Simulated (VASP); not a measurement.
## CaFe2P2: pressure against volume scale, fitted and tested on a withheld row

System: CaFe2P2, 1 Ca, 2 Fe and 2 P in the cell, space group I4/mmm. From the study “A VASP study of CaFe2P2 (SCAN): structure first, properties next”.

Method: SCAN, spin-polarised from an antiferromagnetic start; plane waves and PAW (Ca_sv, Fe, P) (VASP 6.6.1). Settings shared by all rows: PAW datasets (Ca_sv, Fe, P), PAW release PBE 64, 6×6×6 k-mesh, ENCUT 400 eV, ISMEAR 0, SIGMA 0.05 eV, starting moments 0 1.108 -1.108 0 0 μB. Each value belongs to the state of the run that gave it; which state is the ground state of this level was not settled, though the lowest energy at equal settings points to it. Of 5 collinear starts at SCAN, the lowest ends antiferromagnetic, by a margin too small to settle the order. The k-sampling is coarse for a metal, so the Fermi level, moments, pressures and the shape of the cell carry errors. Only a few collinear orders were tried, on the cell as listed. Modes at Γ alone can't show that the crystal is stable at other wave vectors. No search among competing phases was made, and a listed structure need not be the one stable at ambient conditions.

Computed values, one withheld:

```
volume scale  pressure (GPa)
        0.94            7.25
        0.96               ?
        0.98            1.70
           1            0.02
        1.02           -1.58
        1.04           -2.96
        1.06           -4.18
```

Fit the rows given and predict the pressure at volume scale = 0.96.

**Law.** The bulk modulus is B = −dP/d ln V, and it changes with volume, so the pressure is fitted as a parabola in u = ln(V/1). In symbols, P = c0 + c1 u + c2 u², with pressure in GPa.

**Fit.** Least squares on 6 rows gives c0 = -0.053481, c1 = -92.0581 and c2 = 398.711.

```
volume scale          u  computed     fit  computed − fit
        0.94  -0.061875      7.25   7.169           0.081
        0.98  -0.020203      1.70   1.969          -0.269
           1          0      0.02  -0.053           0.073
        1.02   0.019803     -1.58  -1.720           0.140
        1.04   0.039221     -2.96  -3.051           0.091
        1.06   0.058269     -4.18  -4.064          -0.116
```

At V = 1, where u = 0, the slope gives B = −dP/d ln V = 92.1 GPa. The fit crosses zero pressure at u = -5.8e-4, V = 0.9994.

Shape and fractional positions are held, so this modulus can lie above that of a cell free to relax.

**Prediction.** At volume scale = 0.96, u = -0.040822, so the law predicts 4.369 GPa. The computed value is 3.70 GPa, 0.669 below the prediction (15.3 % of it). The row lies between fitted rows, so this is an interpolation. The miss is 4.6 times the rms residual of the fit, 0.145.

So the prediction fails: the law follows the fitted rows but not this one.

Wall times in the study that this comes from, which may hold more runs than are used here (VASP, SCF, SCAN, spin-polarised, CaFe2P2, 5 atoms, k-mesh 6×6×6, cutoff 400 eV): 7 runs, 42 to 69 s each, on 8 MPI ranks of Intel Xeon 6975P-C (Granite Rapids), shared host.

[Lines on the potential files, build, host, timing and source positions are cut from VASP's logs without a mark.]

[Logs are printed without paths, hosts, clocks, repeated set-up lines and the standing remarks that a program may print on its own settings, such as how far it seeks lower states.]

[Hosts, paths, dates, database ids (printed as entryN), source tags and the programs' standing remarks are cut or masked in the printed files.]

[A measured line is paired with the nearest computed mode of its activity, which favours agreement.]

[In band tables of VASP the shares of atoms and orbitals are scaled to a sum of 1 inside the atoms' spheres.]
